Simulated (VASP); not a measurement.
# YS (Fm-3m) in VASP: a series of runs

YS is run at these levels: LDA, BLYP+D3(BJ), PBEsol; tasks: single point.

Everything below comes from runs of VASP 6.6.1. Logs are shortened: lines on timing, memory, paths and dates and some standing lists are left out, and cuts for length are marked.

## 1. The cell of the first run

Symmetry: Fm-3m, No. 225, cubic system. The conventional cell has a = 5.419 Å, b = 5.419 Å, c = 5.419 Å, α = 90.00°, β = 90.00°, γ = 90.00°. Y (site symmetry m-3m) has 6 S at 2.71 Å within 3.6 Å. Within 3.6 Å of S (site symmetry m-3m) lie 6 Y at 2.71 Å.

## 2. Single point, LDA

File INCAR:

```
ALGO = Normal
EDIFF = 1E-6
ENCUT = 520
GGA = CA
ISIF = 2
ISMEAR = -1
LASPH = True
LCHARG = False
LREAL = False
LWAVE = False
NBANDS = 16
NELM = 100
PREC = Accurate
SIGMA = 0.1
```

File KPOINTS:

```
k-points
0
Gamma
  7 7 7
```

File POSCAR:

```
YS
1.0
    0.0000000000      2.7097047813      2.7097047813
    2.7097047813      0.0000000000      2.7097047813
    2.7097047813      2.7097047813      0.0000000000
Y S
1 1
Direct
    0.5000000000      0.5000000000      0.5000000000
    0.0000000000      0.0000000000      0.0000000000
```

Potentials or basis: VASP PAW LDA potentials, release 64 (Y_sv, S).

Started as:

```sh
> cat potpaw_LDA.64/Y_sv/POTCAR potpaw_LDA.64/S/POTCAR > POTCAR
> mpirun -np 1 vasp_std > vasp.out
```

OUTCAR:

```text
EDIFF = 1E-6
   ENCUT = 520
   GGA = CA
   ISIF = 2
   ISMEAR = -1
   LASPH = True
   LREAL = False
   NELM = 100
   PREC = Accurate

 ion  position               nearest neighbor table
   1  0.500  0.500  0.500-   2 2.71   2 2.71   2 2.71   2 2.71   2 2.71   2 2.71
   2  0.000  0.000  0.000-   1 2.71   1 2.71   1 2.71   1 2.71   1 2.71   1 2.71

  LATTYP: Found a face centered cubic cell.
 ALAT       =     5.4194095626

  Lattice vectors:

 A1 = (   0.0000000000,   2.7097047813,   2.7097047813)
 A2 = (   2.7097047813,   0.0000000000,   2.7097047813)
 A3 = (   2.7097047813,   2.7097047813,   0.0000000000)

Analysis of symmetry for initial positions (statically):
=====================================================================
 Subroutine PRICEL returns:
 Original cell was already a primitive cell.

 Routine SETGRP: Setting up the symmetry group for a
 face centered cubic supercell.

 Subroutine GETGRP returns: Found 48 space group operations
 (whereof 48 operations were pure point group operations)
 out of a pool of 48 trial point group operations.

The static configuration has the point symmetry O_h .

Analysis of symmetry for dynamics (positions and initial velocities):
=====================================================================
 Subroutine PRICEL returns:
 Original cell was already a primitive cell.

 Routine SETGRP: Setting up the symmetry group for a
 face centered cubic supercell.

 Subroutine GETGRP returns: Found 48 space group operations
 (whereof 48 operations were pure point group operations)
 out of a pool of 48 trial point group operations.

The dynamic configuration has the point symmetry O_h .

 Subroutine INISYM returns: Found 48 space group operations
 (whereof 48 operations are pure point group operations),
 and found     1 'primitive' translations

----------------------------------------------------------------------------------------

                                     Primitive cell

  volume of cell :      39.7920

  direct lattice vectors                    reciprocal lattice vectors
     0.000000000  2.709704781  2.709704781    -0.184521946  0.184521946  0.184521946
     2.709704781  0.000000000  2.709704781     0.184521946 -0.184521946  0.184521946
     2.709704781  2.709704781  0.000000000     0.184521946  0.184521946 -0.184521946

  length of vectors
[... 67 lines left out ...]
 SYSTEM =  unknown system
   PREC   = accura    normal or accurate (medium, high low for compatibility)
   ISTART =      0    job   : 0-new  1-cont  2-samecut
   ICHARG =      2    charge: 1-file 2-atom 10-const
   ISPIN  =      1    spin polarized calculation?
   LNONCOLLINEAR =      F non collinear calculations
   LSORBIT =      F    spin-orbit coupling
   LASPH  =      T    aspherical Exc in radial PAW
   ENCUT  =  520.0 eV  38.22 Ry    6.18 a.u.   7.13  7.13  7.13*2*pi/ulx,y,z
   NELM   =    100;   NELMIN=  2; NELMDL= -5     # of ELM steps
   EDIFF  = 0.1E-05   stopping-criterion for ELM
   LREAL  =      F    real-space projection
[... 7 lines left out ...]
   TEBEG  =    0.0;   TEEND  =   0.0 temperature during run
   PSTRESS=    0.0 pullay stress
   NELECT =      17.0000    total number of electrons
   NUPDOWN=      -1.0000    fix difference up-down
   EMIN   =  10.00;   EMAX   =-10.00  energy-range for DOS
   EFERMI =   0.00;   METHOD = LEGACY
   ISMEAR =    -1;   SIGMA  =   0.10  broadening in eV -4-tet -1-fermi 0-gaus
   EFERMI_NEDOS =   21; number of points for ismear=-14 and -15
   IALGO  =     38    algorithm
   IMIX   =      4    mixing-type and parameters
     AMIX     =   0.40;   BMIX     =  1.00
     AMIX_MAG =   1.60;   BMIX_MAG =  1.00
  volume/ion in A,a.u.               =      19.90       134.26
  Fermi-wavevector in a.u.,A,eV,Ry     =   1.232989  2.330011 20.684415  1.520262
  Thomas-Fermi vector in A             =   2.367737
   LORBIT       =      0    0 simple, 1 ext, 2 COOP (PROOUT), +10 PAW based schemes
   GGA     = CA    functional components
   LHFCALC =     F    Hartree Fock is set to
   AEXX    =    0.0000 exact exchange contribution
   IVDW    =     0    specifies the selected vdW correction
   LEPSILON=     F    determine dielectric tensor
   LRPA    =     F    only Hartree local field effects (RPA)
 non-spin polarized calculation
  energy-cutoff  :      520.00
  volume of cell :       39.79
 maximum number of plane-waves:      1086
 NGX is ok and might be reduce to    30
   NGX = 15   NGY = 15   NGZ = 15

 number of electron      17.0000001 magnetization

 Free energy of the ion-electron system (eV)
  ---------------------------------------------------
  ext. energy  EPLUGINS =         0.00000000
  ---------------------------------------------------
  free energy    TOTEN  =       -16.04994489 eV

  energy without entropy =      -16.01915206  energy(sigma->0) =      -16.03454847

 E-fermi :   7.0384     XC(G=0): -10.9538

 val. band max:        6.9444982378   @ k =   0.1429   0.0000   0.0000
 cond. band min:       7.1294278923   @ k =   0.1429   0.0000   0.0000
 fundamental gap:      0.1849296545
 Fermi energy:         7.0384207569

 k-point     1 :       0.0000    0.0000    0.0000
  band No.  band energies     occupation
      1     -36.0123      2.00000
      2     -16.0756      2.00000
      3     -16.0756      2.00000
      4     -16.0756      2.00000
      5      -8.1731      2.00000
      6       3.6199      2.00000
[... 357 lines left out ...]
      3     -16.3559      2.00000
      4     -16.2150      2.00000
      5      -7.1582      2.00000
      6       1.2146      2.00000
[... 8 lines left out ...]
     15      14.9894      0.00000
     16      15.4521      0.00000

------------------------ aborting loop because EDIFF is reached ----------------------------------------

  FORCE on cell =-STRESS in cart. coord.  units (eV):
  Direction    XX          YY          ZZ          XY          YZ          ZX
  --------------------------------------------------------------------------------------
  -------------------------------------------------------------------------------------
  Total        0.0133312      0.0133312      0.0133312     -0.0000000     -0.0000000      0.0000000
  in kB        0.5367640      0.5367640      0.5367640     -0.0000000     -0.0000000      0.0000000
  external PRESSURE =       0.5367640 kB  Pullay stress =       0.0000000 kB

 VOLUME and BASIS-vectors are now :
 -----------------------------------------------------------------------------
  energy-cutoff  :      520.00
  volume of cell :       39.79
      direct lattice vectors                 reciprocal lattice vectors
     0.000000000  2.709704781  2.709704781    -0.184521946  0.184521946  0.184521946
     2.709704781  0.000000000  2.709704781     0.184521946 -0.184521946  0.184521946
     2.709704781  2.709704781  0.000000000     0.184521946  0.184521946 -0.184521946

 POSITION                                       TOTAL-FORCE (eV/Angst)
 -----------------------------------------------------------------------------------
      2.70970      2.70970      2.70970         0.000000     -0.000000     -0.000000
      0.00000      0.00000      0.00000        -0.000000      0.000000      0.000000
 -----------------------------------------------------------------------------------
    total drift:                               -0.000000     -0.000000      0.000000

  FREE ENERGIE OF THE ION-ELECTRON SYSTEM (eV)
  ---------------------------------------------------
  free  energy   TOTEN  =       -16.0499448879 eV

  energy  without entropy=      -16.0191520595  energy(sigma->0) =      -16.03454847
```

OSZICAR:

```text
N       E                     dE             d eps       ncg     rms          rms(c)
DAV:   1     0.584705481063E+02    0.58471E+02   -0.76938E+03   640   0.953E+02
DAV:   2    -0.128281781436E+02   -0.71299E+02   -0.68050E+02   856   0.217E+02
DAV:   3    -0.167375808341E+02   -0.39094E+01   -0.38861E+01   984   0.384E+01
DAV:   4    -0.168327450905E+02   -0.95164E-01   -0.95144E-01   752   0.522E+00
DAV:   5    -0.168340447047E+02   -0.12996E-02   -0.12996E-02   880   0.550E-01    0.291E+01
DAV:   6    -0.161178924067E+02    0.71615E+00   -0.97313E-01   736   0.635E+00    0.212E+01
DAV:   7    -0.160632638685E+02    0.54629E-01   -0.38348E-01   960   0.393E+00    0.603E+00
DAV:   8    -0.160505105834E+02    0.12753E-01   -0.79757E-02   752   0.180E+00    0.470E-01
DAV:   9    -0.160499936482E+02    0.51694E-03   -0.52196E-03   768   0.497E-01    0.226E-01
DAV:  10    -0.160499603493E+02    0.33299E-04   -0.20655E-04   816   0.113E-01    0.143E-01
DAV:  11    -0.160499497630E+02    0.10586E-04   -0.15190E-04   832   0.846E-02    0.120E-01
DAV:  12    -0.160499446705E+02    0.50925E-05   -0.24539E-05   752   0.378E-02    0.301E-02
DAV:  13    -0.160499448879E+02   -0.21743E-06   -0.14526E-06   552   0.895E-03
   1 F= -.16049945E+02 E0= -.16034548E+02  d E =-.307928E-01
```

It took 9.1 s on 1 thread of AMD EPYC 9R45 (Zen 5), shared host; peak memory 0.14 GiB.

Results:

```yaml
Free_energy: -16.0499 eV
Pressure: 0.1 GPa
Band_gap_on_the_k_mesh: zero (an odd number of electrons rules out a gap without spin polarisation)
```

## 3. Single point, BLYP+D3(BJ)

This run uses another cell than the first one, of 20.52 Å³/atom.

File INCAR:

```
SYSTEM = YS
PREC = Accurate
ENCUT = 520
EDIFF = 1E-6
ISMEAR = -1
SIGMA = 0.1
LREAL = .FALSE.
LASPH = .TRUE.
NELM = 60
ALGO = Normal
ISIF = 2
LWAVE = .FALSE.
LCHARG = .FALSE.
GGA = B5
ALDAX = 1.0
AGGAX = 1.0
AGGAC = 1.0
ALDAC = 0.0
IVDW = 12
VDW_S6 = 1.0
VDW_S8 = 2.6996
VDW_A1 = 0.4298
VDW_A2 = 4.2359
NBANDS = 16
```

File KPOINTS:

```
Automatic mesh
0
G
  7 7 7
  0 0 0
```

File POSCAR:

```
YS
1.0
    0.0000000000      2.7379546070      2.7379546070
    2.7379546070      0.0000000000      2.7379546070
    2.7379546070      2.7379546070      0.0000000000
Y S
1 1
Direct
    0.5000000000      0.5000000000      0.5000000000
    0.0000000000      0.0000000000      0.0000000000
```

Potentials or basis: VASP PAW PBE potentials, release 64 (Y_sv, S).

Started as:

```sh
> cat potpaw_PBE.64/Y_sv/POTCAR potpaw_PBE.64/S/POTCAR > POTCAR
> mpirun -np 1 vasp_std > vasp.out
```

Run time: 23 s. Hardware: 1 thread of AMD EPYC 9R45 (Zen 5), shared host; peak memory 0.16 GiB.

The run converged. Its results:

```
Free energy                : -15.0264 eV
Pressure                   : 0.0 GPa
Band gap on the k mesh     : zero (an odd number of electrons rules out a gap without spin polarisation)
Dispersion energy per atom : -0.958 eV
```

Levels at points of the mesh, in eV from the Fermi level:
```
           k point  band 5  band 6  band 7  band 8  band 9  band 10  band 11  band 12  band 13  band 14
(0.00, 0.00, 0.00)  -15.32   -3.64   -3.64   -3.64   -0.31    -0.31    -0.31     0.50     0.50     1.46
```

Caveat: the PAW data sets were made with another functional, which shifts forces and pressure a little.

(Part 1 of 2 ends here.)

The gap in the log of VASP goes by the Fermi energy; the results here count the filled bands.